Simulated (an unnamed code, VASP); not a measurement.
# AlNi: VASP beside the unnamed code, part 2 of 2

Aim: how closely do two programs agree when they are given the same cell, functional and k mesh? The cell is taken from a series of runs on this material, whose earlier steps may have relaxed, scaled, displaced or heated it; both programs get it as it stands.

VASP 6.6.1 and the unnamed code.

So far. Step 2 (unnamed code: single point, LDA, pair 1): The run ends at a pressure of 13.16 GPa. Step 5 (VASP: single point, LDA, pair 2): The run ends at a pressure of 18.96 GPa.

**6. The unnamed code: single point, LDA, pair 2**

Level of this step: the unnamed code beside VASP: Kohn-Sham DFT, plane waves, LDA (unnamed code).

The same cell, functional (in two slightly different forms), mesh and smearing now go to the unnamed code, which takes its cutoff from its data sets.

The cell is taken from a series of runs on this material, whose earlier steps may have relaxed, scaled, displaced or heated it; both programs get it as it stands.

input.yaml

```yaml
crystal:
  lattice:
    - [2.7542904647, 0.0, 0.0]
    - [0.0, 2.7542904647, 0.0]
    - [0.0, 0.0, 2.7542904647]
  atoms:
    - { symbol: Al, position: [0.0, 0.0, 0.0] }
    - { symbol: Ni, position: [0.5, 0.5, 0.5] }
kpoints:
  mp_grid: { grid: [16, 16, 16] }
hamiltonian:
  xc: lda
  pseudopotentials: { kind: paw, paw: { folder: soft_1 }, xc_functional: pbe }
scf:
  occupations: { method: methfessel_paxton, width: 0.2 }
output:
  forces: true
  stress: true
  eigenvalues: true
```

Run with:

```
$ dft run input.yaml --threads 4 --pin off --max-ram 10240MiB --backend cpu --events-out ev --progress --plain --runs-dir out
```

Numbers of over 12 decimals in the logs are rounded to 6 here.

Log:

```text
[...]
Crystal: 2 atoms, lattice volume = 20.894 Å³
Basis set: ecut = 420 eV, 437 PW (Γ)
Bands: 15, of which v1, the nominal top of the filled ones, is band 11 counted from 1 (10 counted from 0)
Symmetry: 48 space group operations
[...]
k-points: 165 of 4096
[...]
--- Band table (eV; the first three rows and the last of 165) ---
  k-point 0: bands = [... 7 lower, 14.1147, 14.1147, 14.1147, 22.0205, 22.0205, 22.0205, 24.5846, 24.5846]
  k-point 1: bands = [... 7 lower, 14.0768, 14.0768, 14.1189, 21.1562, 22.1250, 22.1250, 24.5795, 25.3907]
  k-point 2: bands = [... 7 lower, 13.9721, 13.9721, 14.1311, 19.6787, 22.4287, 22.4287, 24.5641, 26.6745]
  k-point 164: bands = [... 7 lower, 14.7975, 14.7975, 17.8371, 17.8371, 17.8371, 20.8205, 21.0949, 21.0949]
[key lines of the parts left out:]
SCF converged after 8 iterations
Free energy (F): -6287.576693 eV
Fermi energy:    15.962475 eV
P = ⅓ Tr σ = 18.5827 GPa (185.827 kbar)
```

Run time: 1 s. Hardware: 4 threads of Arm Neoverse V1, shared host; peak memory 0.33 GiB.

The run ends at a pressure of 18.58 GPa.

**7. Differences**

What differs besides the data sets and the points named for the pairs above, as far as they apply: the data sets hold 21 valence electrons in the unnamed code (on its PAW soft_1 files) and 13 in VASP. Total energies have different zeros and are not compared.

The two programs side by side:

| quantity | unnamed code | VASP | difference |
| --- | --- | --- | --- |
| pressure (GPa) | 18.58 | 18.96 | -0.38 |

**8. VASP: single point, LDA, pair 3**

With cell and atoms fixed, the geometry can't cause a difference; cores, projectors, grids and the points listed under the comparison can. The cell compared in this pair holds 20.44 Å³, against 20.89 Å³ for the pair before.

INCAR

```
SYSTEM = AlNi
PREC = Accurate
ENCUT = 600
EDIFF = 1E-06
NELM = 120
ISMEAR = 1
SIGMA = 0.2
LREAL = .FALSE.
ALGO = Normal
GGA = PW92
NBANDS = 12
LASPH = .TRUE.
LORBIT = 11
LWAVE = .FALSE.
LCHARG = .FALSE.
ISIF = 2
GGA_COMPAT = .FALSE.
```

POSCAR

```
AlNi
1.0
    2.7341854379      0.0000000000      0.0000000000
    0.0000000000      2.7341854379      0.0000000000
    0.0000000000      0.0000000000      2.7341854379
Al Ni
1 1
Direct
    0.0000000000      0.0000000000      0.0000000000
    0.5000000000      0.5000000000      0.5000000000
```

KPOINTS

```
Automatic mesh
0
Gamma
16 16 16
0 0 0
```

PAW data sets: Al and Ni (LDA family, release 64).

Run with:

```
$ mpirun -np 1 vasp_std
```

Log:

```text
[... set-up lines as in an earlier step ...]
 entering main loop
       N       E                     dE             d eps       ncg     rms          rms(c)
DAV:   1     0.447793306600E+02    0.44779E+02   -0.62461E+03  4020   0.133E+03
DAV:   2    -0.117578613697E+02   -0.56537E+02   -0.52436E+02  4060   0.217E+02
DAV:   3    -0.135355232666E+02   -0.17777E+01   -0.17575E+01  4752   0.442E+01
DAV:   4    -0.135575429143E+02   -0.22020E-01   -0.22013E-01  4400   0.451E+00
[...]
DAV:  10    -0.120248467371E+02    0.24701E-03   -0.75395E-04  4636   0.375E-01    0.101E-01
DAV:  11    -0.120248437695E+02    0.29676E-05   -0.31562E-05  6016   0.735E-02    0.323E-02
DAV:  12    -0.120248432293E+02    0.54024E-06   -0.27941E-06  2988   0.284E-02
   1 F= -.12024843E+02 E0= -.12025081E+02  d E =0.712771E-03
```

From OUTCAR (step 8):

```text
  Total        3.1931165      3.1931165      3.1931165      0.0000000     -0.0000000      0.0000000
  in kB      250.2888222    250.2888222    250.2888222      0.0000000     -0.0000000      0.0000000
  external PRESSURE =     250.2888222 kB  Pullay stress =       0.0000000 kB

 POSITION                                       TOTAL-FORCE (eV/Angst)
 -----------------------------------------------------------------------------------
      0.00000      0.00000      0.00000         0.000000      0.000000      0.000000
      1.36709      1.36709      1.36709         0.000000      0.000000      0.000000
 -----------------------------------------------------------------------------------
    total drift:                                0.000000     -0.000000     -0.000000

  FREE ENERGIE OF THE ION-ELECTRON SYSTEM (eV)
  ---------------------------------------------------
  free  energy   TOTEN  =       -12.0248432293 eV

  energy  without entropy=      -12.0255559998  energy(sigma->0) =      -12.02508082

[... 1 part as in an earlier step ...]

[... 2 further parts left out ...]
[key lines of the parts left out:]
E-fermi :  11.9790
```

The run ends at a pressure of 25.03 GPa.

**9. The unnamed code: single point, LDA, pair 3**

The same cell, functional (in two slightly different forms), mesh and smearing now go to the unnamed code, which takes its cutoff from its data sets.

The cell is taken from a series of runs on this material, whose earlier steps may have relaxed, scaled, displaced or heated it; both programs get it as it stands.

input.yaml, as its differences from that of step 6:

```diff
@@ -2,5 +2,5 @@
   lattice:
-    - [2.7542904647, 0.0, 0.0]
-    - [0.0, 2.7542904647, 0.0]
-    - [0.0, 0.0, 2.7542904647]
+    - [2.7341854379, 0.0, 0.0]
+    - [0.0, 2.7341854379, 0.0]
+    - [0.0, 0.0, 2.7341854379]
   atoms:
```

Run with:

```
$ dft run input.yaml --threads 4 --pin off --max-ram 10240MiB --backend cpu --events-out ev --progress --plain --runs-dir out
```

Log:

```text
[...]
Crystal: 2 atoms, lattice volume = 20.440 Å³
Basis set: ecut = 420 eV, 389 PW (Γ)
Bands: 15, of which v1, the nominal top of the filled ones, is band 11 counted from 1 (10 counted from 0)
Symmetry: 48 space group operations
[...]
k-points: 165 of 4096
[...]
--- Band table (eV; the first three rows and the last of 165) ---
  k-point 0: bands = [... 7 lower, 14.4857, 14.4857, 14.4857, 22.5545, 22.5545, 22.5545, 25.0833, 25.0833]
  k-point 1: bands = [... 7 lower, 14.4468, 14.4468, 14.4902, 21.6705, 22.6594, 22.6594, 25.0763, 25.9094]
  k-point 2: bands = [... 7 lower, 14.3391, 14.3391, 14.5027, 20.1742, 22.9662, 22.9662, 25.0557, 27.2223]
  k-point 164: bands = [... 7 lower, 15.1905, 15.1905, 18.2426, 18.2426, 18.2426, 21.4674, 21.6297, 21.6297]
[key lines of the parts left out:]
SCF converged after 8 iterations
Free energy (F): -6287.515600 eV
Fermi energy:    16.386959 eV
P = ⅓ Tr σ = 24.6226 GPa (246.226 kbar)
```

It took 0.97 s on 4 threads of Arm Neoverse V1, shared host; peak memory 0.33 GiB.

The run ends at a pressure of 24.62 GPa.

**10. Comparison**

What differs besides the data sets and the points named for the pairs above, as far as they apply: the data sets hold 21 valence electrons in the unnamed code (on its PAW soft_1 files) and 13 in VASP. Total energies have different zeros and are not compared.

Compared:

| quantity | unnamed code | VASP | difference |
| --- | --- | --- | --- |
| pressure (GPa) | 24.62 | 25.03 | -0.41 |

**11. Outcome**

| Property | Result |
| --- | --- |
| difference in pressure (single point, LDA, pair 1) | -0.36 GPa |
| difference in pressure (single point, LDA, pair 2) | -0.38 GPa |
| difference in pressure (single point, LDA, pair 3) | -0.41 GPa |

In words: The difference in pressure is -0.41 GPa (single point, LDA, pair 3), within the 1 GPa picked in this series as the mark of a large difference. The data sets hold unlike numbers of valence electrons (21 in the unnamed code and 13 in VASP), so part of the differences may come from the potentials. 5 further pairs of this series are not shown here. Such differences can come from data sets, numerical settings and the points named under the comparisons, not from the functional's error against experiment.

[Lines on the potential files, build, host, timing and source positions are cut from VASP's logs without a mark.]

[Logs are printed without paths, hosts, clocks, repeated set-up lines and the standing remarks that a program may print on its own settings, such as how far it seeks lower states.]

[Hosts, paths, dates, database ids (printed as entryN), source tags and the programs' standing remarks are cut or masked in the printed files.]

[VASP runs that did not converge can be left out without a line of their own.]
